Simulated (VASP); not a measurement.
# GaAs (F-43m) in VASP: settings compared, part 2 of 3

VASP 6.6.1. Earlier steps stand in the parts before.

## Step 3: Single point, LDA

This run uses another cell than the first one, of 21.98 Å³/atom, 0.967 times its volume.

INCAR

```
SYSTEM = GaAs
PREC     = Accurate       ! precision mode
ENCUT    = 520            ! plane-wave cutoff, eV
EDIFF    = 1E-6           ! SCF threshold, eV
ISMEAR   = -1             ! smearing method
SIGMA    = 0.02           ! smearing width, eV
LREAL    = .FALSE.        ! projectors in reciprocal space
LASPH    = .TRUE.         ! aspherical terms in the spheres
NELM     = 80             ! most SCF steps
ALGO     = Normal         ! electronic algorithm
ISIF     = 2              ! what is computed and relaxed
LWAVE    = .FALSE.        ! write WAVECAR
LCHARG   = .TRUE.         ! write CHGCAR
LELF     = .TRUE.         ! ELF
LVHAR    = .TRUE.       
NBANDS   = 16             ! bands
```

KPOINTS

```
Automatic mesh
0
G
  8 8 8
  0 0 0
```

POSCAR

```
GaAs
1.0
    0.0000000000      2.8013433127      2.8013433127
    2.8013433127      0.0000000000      2.8013433127
    2.8013433127      2.8013433127      0.0000000000
Ga As
1 1
Direct
    0.0000000000      0.0000000000      0.0000000000
    0.2500000000      0.2500000000      0.2500000000
```

Potentials or basis: VASP PAW LDA potentials, release 64 (Ga_d, As).

The run is started by

```bash
$ cat potpaw_LDA.64/Ga_d/POTCAR potpaw_LDA.64/As/POTCAR > POTCAR
$ mpirun -np 1 vasp_std > vasp.out
```

OUTCAR:

```text
SYSTEM = GaAs
   PREC = Accurate
   ENCUT = 520
   EDIFF = 1E-6
   ISMEAR = -1
   LREAL = .FALSE.
   LASPH = .TRUE.
   NELM = 80
   ISIF = 2

 ion  position               nearest neighbor table
   1  0.000  0.000  0.000-   2 2.43   2 2.43   2 2.43   2 2.43
   2  0.250  0.250  0.250-   1 2.43   1 2.43   1 2.43   1 2.43

  LATTYP: Found a face centered cubic cell.
 ALAT       =     5.6026866254

  Lattice vectors:

 A1 = (   0.0000000000,   2.8013433127,   2.8013433127)
 A2 = (   2.8013433127,   0.0000000000,   2.8013433127)
 A3 = (   2.8013433127,   2.8013433127,   0.0000000000)

Analysis of symmetry for initial positions (statically):
=====================================================================
 Subroutine PRICEL returns:
 Original cell was already a primitive cell.

 Routine SETGRP: Setting up the symmetry group for a
 face centered cubic supercell.

 Subroutine GETGRP returns: Found 24 space group operations
 (whereof 24 operations were pure point group operations)
 out of a pool of 48 trial point group operations.

The static configuration has the point symmetry T_d .

Analysis of symmetry for dynamics (positions and initial velocities):
=====================================================================
 Subroutine PRICEL returns:
 Original cell was already a primitive cell.

 Routine SETGRP: Setting up the symmetry group for a
 face centered cubic supercell.

 Subroutine GETGRP returns: Found 24 space group operations
 (whereof 24 operations were pure point group operations)
 out of a pool of 48 trial point group operations.

The dynamic configuration has the point symmetry T_d .

 Subroutine INISYM returns: Found 24 space group operations
 (whereof 24 operations are pure point group operations),
 and found     1 'primitive' translations

----------------------------------------------------------------------------------------

                                     Primitive cell

  volume of cell :      43.9672

  direct lattice vectors                    reciprocal lattice vectors
     0.000000000  2.801343313  2.801343313    -0.178485799  0.178485799  0.178485799
     2.801343313  0.000000000  2.801343313     0.178485799 -0.178485799  0.178485799
     2.801343313  2.801343313  0.000000000     0.178485799  0.178485799 -0.178485799

  length of vectors
     3.961697706  3.961697706  3.961697706     0.309146473  0.309146473  0.309146473

  position of ions in fractional coordinates (direct lattice)
     0.000000000  0.000000000  0.000000000
     0.250000000  0.250000000  0.250000000

  ion indices of the primitive-cell ions
   primitive index   ion index
                 1           1
                 2           2

----------------------------------------------------------------------------------------

 KPOINTS: Automatic mesh

Automatic generation of k-mesh.
 Grid dimensions read from file:
 generate k-points for:    8    8    8

 Generating k-lattice:

  Cartesian coordinates                     Fractional coordinates (reciprocal lattice)
    -0.022310725  0.022310725  0.022310725     0.125000000  0.000000000  0.000000000
     0.022310725 -0.022310725  0.022310725     0.000000000  0.125000000  0.000000000
     0.022310725  0.022310725 -0.022310725     0.000000000  0.000000000  0.125000000

  Length of vectors
     0.038643309  0.038643309  0.038643309

  Shift w.r.t. Gamma in fractional coordinates (k-lattice)
     0.000000000  0.000000000  0.000000000

 Subroutine IBZKPT returns following result:
 ===========================================

 Found     29 irreducible k-points:

 Following reciprocal coordinates:
            Coordinates               Weight
  0.000000  0.000000  0.000000      1.000000
  0.125000  0.000000  0.000000      8.000000
  0.250000  0.000000  0.000000      8.000000
  0.375000  0.000000  0.000000      8.000000
  0.500000  0.000000  0.000000      4.000000
  0.125000  0.125000  0.000000      6.000000
[... 16 lines left out ...]
  0.500000  0.250000  0.125000     48.000000
 -0.375000  0.250000  0.125000     24.000000
 [... further k-points ...]
   k-points           NKPTS =     29   k-points in BZ     NKDIM =     29   number of bands    NBANDS=     16
   number of dos      NEDOS =    301   number of ions     NIONS =      2
   total plane-waves  NPLWV =  27000
   dimension x,y,z NGX =    30 NGY =   30 NGZ =   30
   dimension x,y,z NGXF=    60 NGYF=   60 NGZF=   60
   ions per type =               1   1
   NGX,Y,Z   is equivalent  to a cutoff of  12.59, 12.59, 12.59 a.u.
   NGXF,Y,Z  is equivalent  to a cutoff of  25.18, 25.18, 25.18 a.u.
 SYSTEM =  GaAs
   PREC   = accura    normal or accurate (medium, high low for compatibility)
   ISTART =      0    job   : 0-new  1-cont  2-samecut
   ICHARG =      2    charge: 1-file 2-atom 10-const
   ISPIN  =      1    spin polarized calculation?
   LNONCOLLINEAR =      F non collinear calculations
   LSORBIT =      F    spin-orbit coupling
   LASPH  =      T    aspherical Exc in radial PAW
   ENCUT  =  520.0 eV  38.22 Ry    6.18 a.u.   7.37  7.37  7.37*2*pi/ulx,y,z
   NELM   =     80;   NELMIN=  2; NELMDL= -5     # of ELM steps
   EDIFF  = 0.1E-05   stopping-criterion for ELM
   LREAL  =      F    real-space projection
   EDIFFG = 0.1E-04   stopping-criterion for IOM
   NSW    =      0    number of steps for IOM
   IBRION =     -1    ionic relax: 0-MD 1-quasi-New 2-CG
   NFREE  =      0    steps in history (QN), initial steepest desc. (CG)
   ISIF   =      2    stress and relaxation
   ISYM   =      2    0-nonsym 1-usesym 2-fastsym
   POTIM  = 0.5000    time-step for ionic-motion
   TEBEG  =    0.0;   TEEND  =   0.0 temperature during run
   PSTRESS=    0.0 pullay stress
   NELECT =      18.0000    total number of electrons
   NUPDOWN=      -1.0000    fix difference up-down
   EMIN   =  10.00;   EMAX   =-10.00  energy-range for DOS
   EFERMI =   0.00;   METHOD = LEGACY
   ISMEAR =    -1;   SIGMA  =   0.02  broadening in eV -4-tet -1-fermi 0-gaus
   EFERMI_NEDOS =   21; number of points for ismear=-14 and -15
   IALGO  =     38    algorithm
   IMIX   =      4    mixing-type and parameters
     AMIX     =   0.40;   BMIX     =  1.00
     AMIX_MAG =   1.60;   BMIX_MAG =  1.00
  volume/ion in A,a.u.               =      21.98       148.35
  Fermi-wavevector in a.u.,A,eV,Ry     =   1.215596  2.297144 20.104977  1.477674
  Thomas-Fermi vector in A             =   2.350978
   LORBIT       =      0    0 simple, 1 ext, 2 COOP (PROOUT), +10 PAW based schemes
   GGA     = CA    functional components
   LHFCALC =     F    Hartree Fock is set to
   AEXX    =    0.0000 exact exchange contribution
   IVDW    =     0    specifies the selected vdW correction
   LEPSILON=     F    determine dielectric tensor
   LRPA    =     F    only Hartree local field effects (RPA)
 non-spin polarized calculation
  energy-cutoff  :      520.00
  volume of cell :       43.97
 maximum number of plane-waves:      1243
 NGX is ok and might be reduce to    30
   NGX = 15   NGY = 15   NGZ = 15

 number of electron      18.0000013 magnetization

 Free energy of the ion-electron system (eV)
  ---------------------------------------------------
  ext. energy  EPLUGINS =         0.00000000
  ---------------------------------------------------
  free energy    TOTEN  =        -9.63682903 eV

  energy without entropy =       -9.63682902  energy(sigma->0) =       -9.63682903

 E-fermi :   4.3453     XC(G=0): -10.0324

 val. band max:        4.0657195552   @ k =   0.0000   0.0000   0.0000
 cond. band min:       4.6027868453   @ k =   0.0000   0.0000   0.0000
 fundamental gap:      0.5370672901
 Fermi energy:         4.3453194205

 k-point     1 :       0.0000    0.0000    0.0000
  band No.  band energies     occupation
      1     -10.9168      2.00000
      2     -10.9168      2.00000
      3     -10.9168      2.00000
      4     -10.8319      2.00000
      5     -10.8319      2.00000
      6      -8.8971      2.00000
[... 8 lines left out ...]
     15      14.3041      0.00000
     16      14.3041      0.00000

 k-point     2 :       0.1250    0.0000    0.0000
  band No.  band energies     occupation
      1     -10.9315      2.00000
      2     -10.9129      2.00000
      3     -10.9129      2.00000
      4     -10.8321      2.00000
      5     -10.8321      2.00000
      6      -8.7076      2.00000
[... 8 lines left out ...]
     15      13.3670      0.00000
     16      13.3670      0.00000
[... 387 lines left out ...]
      5     -10.8268      2.00000
      6      -7.0657      2.00000
[... 8 lines left out ...]
     15      14.9117      0.00000
     16      16.3455      0.00000

 k-point    24 :      -0.3750    0.2500    0.1250
  band No.  band energies     occupation
      1     -11.0109      2.00000
      2     -10.8902      2.00000
      3     -10.8818      2.00000
      4     -10.8368      2.00000
      5     -10.8282      2.00000
      6      -6.6891      2.00000
[... 8 lines left out ...]
     15      15.6581      0.00000
     16      16.2534      0.00000

 [... further k-points ...]
[... 5 lines left out ...]
  --------------------------------------------------------------------------------------
  -------------------------------------------------------------------------------------
  Total        0.0873044      0.0873044      0.0873044      0.0000000      0.0000000     -0.0000000
  in kB        3.1813955      3.1813955      3.1813955      0.0000000      0.0000000     -0.0000000
  external PRESSURE =       3.1813955 kB  Pullay stress =       0.0000000 kB

 VOLUME and BASIS-vectors are now :
 -----------------------------------------------------------------------------
  energy-cutoff  :      520.00
  volume of cell :       43.97
      direct lattice vectors                 reciprocal lattice vectors
     0.000000000  2.801343313  2.801343313    -0.178485799  0.178485799  0.178485799
     2.801343313  0.000000000  2.801343313     0.178485799 -0.178485799  0.178485799
     2.801343313  2.801343313  0.000000000     0.178485799  0.178485799 -0.178485799

 POSITION                                       TOTAL-FORCE (eV/Angst)
 -----------------------------------------------------------------------------------
      0.00000      0.00000      0.00000         0.000000     -0.000000      0.000000
      1.40067      1.40067      1.40067        -0.000000      0.000000     -0.000000
 -----------------------------------------------------------------------------------
    total drift:                               -0.000000     -0.000000     -0.000000

  FREE ENERGIE OF THE ION-ELECTRON SYSTEM (eV)
  ---------------------------------------------------
  free  energy   TOTEN  =        -9.6368290306 eV

  energy  without entropy=       -9.6368290249  energy(sigma->0) =       -9.63682903
```

Wall time 36 s (1 thread of AMD EPYC 7R13, shared host); peak memory 0.13 GiB.

What came out:

```yaml
Free_energy: -9.6368 eV
Pressure: 0.3 GPa
Band_gap_on_the_k_mesh: 0.54 eV, direct
```

## Step 4: Single point, PBE

INCAR

```
SYSTEM = GaAs
  ALGO = Normal
  EDIFF = 1E-6
  ENCUT = 520
  GGA = PE
  ISIF = 2
  ISMEAR = -1
  LASPH = .TRUE.
  LCHARG = .FALSE.
  LREAL = .FALSE.
  LWAVE = .FALSE.
  NBANDS = 16
  NELM = 60
  PREC = Accurate
  SIGMA = 0.02
```

KPOINTS

```
k-points
0
G
  8 8 8
  0 0 0
```

POSCAR

```
GaAs
1.0
    0.0000000000      2.8330831922      2.8330831922
    2.8330831922      0.0000000000      2.8330831922
    2.8330831922      2.8330831922      0.0000000000
Ga As
1 1
Direct
    0.0000000000      0.0000000000      0.0000000000
    0.2500000000      0.2500000000      0.2500000000
```

Potentials or basis: VASP PAW PBE potentials, release 64 (Ga_d, As).

The run is started by

```bash
$ cat potpaw_PBE.64/Ga_d/POTCAR potpaw_PBE.64/As/POTCAR > POTCAR
$ mpirun -np 1 vasp_std > vasp.out
```

OUTCAR:

```text
SYSTEM = GaAs
   EDIFF = 1E-6
   ENCUT = 520
   GGA = PE
   ISIF = 2
   ISMEAR = -1
   LASPH = .TRUE.
   LREAL = .FALSE.
   NELM = 60
   PREC = Accurate

 ion  position               nearest neighbor table
   1  0.000  0.000  0.000-   2 2.45   2 2.45   2 2.45   2 2.45
   2  0.250  0.250  0.250-   1 2.45   1 2.45   1 2.45   1 2.45

  LATTYP: Found a face centered cubic cell.
 ALAT       =     5.6661663844

  Lattice vectors:

 A1 = (   0.0000000000,   2.8330831922,   2.8330831922)
 A2 = (   2.8330831922,   0.0000000000,   2.8330831922)
 A3 = (   2.8330831922,   2.8330831922,   0.0000000000)

Analysis of symmetry for initial positions (statically):
=====================================================================
 Subroutine PRICEL returns:
 Original cell was already a primitive cell.

 Routine SETGRP: Setting up the symmetry group for a
 face centered cubic supercell.

 Subroutine GETGRP returns: Found 24 space group operations
 (whereof 24 operations were pure point group operations)
 out of a pool of 48 trial point group operations.

The static configuration has the point symmetry T_d .

Analysis of symmetry for dynamics (positions and initial velocities):
=====================================================================
 Subroutine PRICEL returns:
 Original cell was already a primitive cell.

 Routine SETGRP: Setting up the symmetry group for a
 face centered cubic supercell.

 Subroutine GETGRP returns: Found 24 space group operations
 (whereof 24 operations were pure point group operations)
 out of a pool of 48 trial point group operations.

The dynamic configuration has the point symmetry T_d .

 Subroutine INISYM returns: Found 24 space group operations
 (whereof 24 operations are pure point group operations),
 and found     1 'primitive' translations

----------------------------------------------------------------------------------------

                                     Primitive cell
[... 104 lines left out ...]
   EMIN   =  10.00;   EMAX   =-10.00  energy-range for DOS
   EFERMI =   0.00;   METHOD = LEGACY
   ISMEAR =    -1;   SIGMA  =   0.02  broadening in eV -4-tet -1-fermi 0-gaus
   EFERMI_NEDOS =   21; number of points for ismear=-14 and -15
   IALGO  =     38    algorithm
   IMIX   =      4    mixing-type and parameters
     AMIX     =   0.40;   BMIX     =  1.00
     AMIX_MAG =   1.60;   BMIX_MAG =  1.00
  volume/ion in A,a.u.               =      22.74       153.45
  Fermi-wavevector in a.u.,A,eV,Ry     =   1.201978  2.271408 19.657016  1.444750
  Thomas-Fermi vector in A             =   2.337772
   LORBIT       =      0    0 simple, 1 ext, 2 COOP (PROOUT), +10 PAW based schemes
   GGA     = PE    functional components
   LHFCALC =     F    Hartree Fock is set to
   AEXX    =    0.0000 exact exchange contribution
   IVDW    =     0    specifies the selected vdW correction
   LEPSILON=     F    determine dielectric tensor
   LRPA    =     F    only Hartree local field effects (RPA)
 non-spin polarized calculation
  energy-cutoff  :      520.00
  volume of cell :       45.48
 maximum number of plane-waves:      1243
 NGX is ok and might be reduce to    30
   NGX = 15   NGY = 15   NGZ = 15

 number of electron      17.9999990 magnetization

 Free energy of the ion-electron system (eV)
  ---------------------------------------------------
  ext. energy  EPLUGINS =         0.00000000
  ---------------------------------------------------
  free energy    TOTEN  =        -8.25311572 eV

  energy without entropy =       -8.25311570  energy(sigma->0) =       -8.25311571

 E-fermi :   4.1171     XC(G=0):  -9.5577

 val. band max:        3.8709750735   @ k =   0.0000   0.0000   0.0000
 cond. band min:       4.3412208591   @ k =   0.0000   0.0000   0.0000
 fundamental gap:      0.4702457857
 Fermi energy:         4.1170998565

 k-point     1 :       0.0000    0.0000    0.0000
  band No.  band energies     occupation
      1     -10.9263      2.00000
      2     -10.9263      2.00000
      3     -10.9263      2.00000
      4     -10.8487      2.00000
      5     -10.8487      2.00000
      6      -8.8073      2.00000
[... 433 lines left out ...]
      3     -10.8946      2.00000
      4     -10.8529      2.00000
      5     -10.8453      2.00000
      6      -6.7243      2.00000
[... 8 lines left out ...]
     15      15.4632      0.00000
     16      15.9683      0.00000

 [... further k-points ...]
[... 5 lines left out ...]
  --------------------------------------------------------------------------------------
  -------------------------------------------------------------------------------------
  Total        0.8357935      0.8357935      0.8357935     -0.0000000      0.0000000     -0.0000000
  in kB       29.4443227     29.4443227     29.4443227     -0.0000000      0.0000000     -0.0000000
  external PRESSURE =      29.4443227 kB  Pullay stress =       0.0000000 kB

 VOLUME and BASIS-vectors are now :
 -----------------------------------------------------------------------------
  energy-cutoff  :      520.00
  volume of cell :       45.48
      direct lattice vectors                 reciprocal lattice vectors
     0.000000000  2.833083192  2.833083192    -0.176486169  0.176486169  0.176486169
     2.833083192  0.000000000  2.833083192     0.176486169 -0.176486169  0.176486169
     2.833083192  2.833083192  0.000000000     0.176486169  0.176486169 -0.176486169

 POSITION                                       TOTAL-FORCE (eV/Angst)
 -----------------------------------------------------------------------------------
      0.00000      0.00000      0.00000         0.000000      0.000000      0.000000
      1.41654      1.41654      1.41654        -0.000000     -0.000000     -0.000000
 -----------------------------------------------------------------------------------
    total drift:                                0.000002      0.000002      0.000002

  FREE ENERGIE OF THE ION-ELECTRON SYSTEM (eV)
  ---------------------------------------------------
  free  energy   TOTEN  =        -8.2531157235 eV

  energy  without entropy=       -8.2531156965  energy(sigma->0) =       -8.25311571
```

stdout:

```text
POSCAR found type information on POSCAR GaAs
 POSCAR found :  2 types and       2 ions
 scaLAPACK will be used
 LDA part: xc-table for (Slater+PW92), standard interpolation
 POSCAR, INCAR and KPOINTS ok, starting setup
 FFT: planning ... GRIDC
 FFT: planning ... GRID_SOFT
 FFT: planning ... GRID
 WAVECAR not read
 entering main loop
```

Run time: 39 s. Hardware: 1 thread of AMD EPYC 7R13, shared host; peak memory 0.14 GiB.

Results:

```yaml
Free_energy: -8.2531 eV
Pressure: 2.9 GPa
Band_gap_on_the_k_mesh: 0.47 eV, direct
```

## Step 5: Single point, LDA

INCAR

```
SYSTEM = GaAs
  PREC = Accurate
  ENCUT = 520
  EDIFF = 1E-6
  ISMEAR = 0
  SIGMA = 0.01
  LREAL = .False.
  LASPH = .True.
  NELM = 100
  ALGO = Normal
  ISIF = 2
  LWAVE = .False.
  LCHARG = .False.
  GGA = CA
  NBANDS = 16
```

KPOINTS

```
Automatic mesh
0
Gamma
  8 8 8
  0 0 0
```

POSCAR is that of step 4.

Potentials or basis: VASP PAW LDA potentials, release 64 (Ga_d, As).

The run is started by

```bash
$ cat potpaw_LDA.64/Ga_d/POTCAR potpaw_LDA.64/As/POTCAR > POTCAR
$ mpirun -np 1 vasp_std > vasp.out
```

Run time: 40 s. Hardware: 1 thread of AMD EPYC 7R13, shared host; peak memory 0.13 GiB.

It converged, with:

- Free energy: -9.6283 eV
- Pressure: -2.1 GPa
- Band gap on the k mesh: 0.28 eV, direct

Levels at points of the mesh, in eV from the valence-band top:
```
           k point  band 6  band 7  band 8  band 9  band 10  band 11  band 12  band 13
(0.00, 0.00, 0.00)  -12.72    0.00    0.00    0.00     0.28     3.67     3.67     3.67
(0.50, 0.00, 0.00)  -10.97   -6.66   -1.14   -1.14     0.84     4.58     4.58     7.56
(0.50, 0.50, 0.00)  -10.24   -6.84   -2.67   -2.67     1.35     1.55     9.99     9.99
```

[end of part 2 of 3]
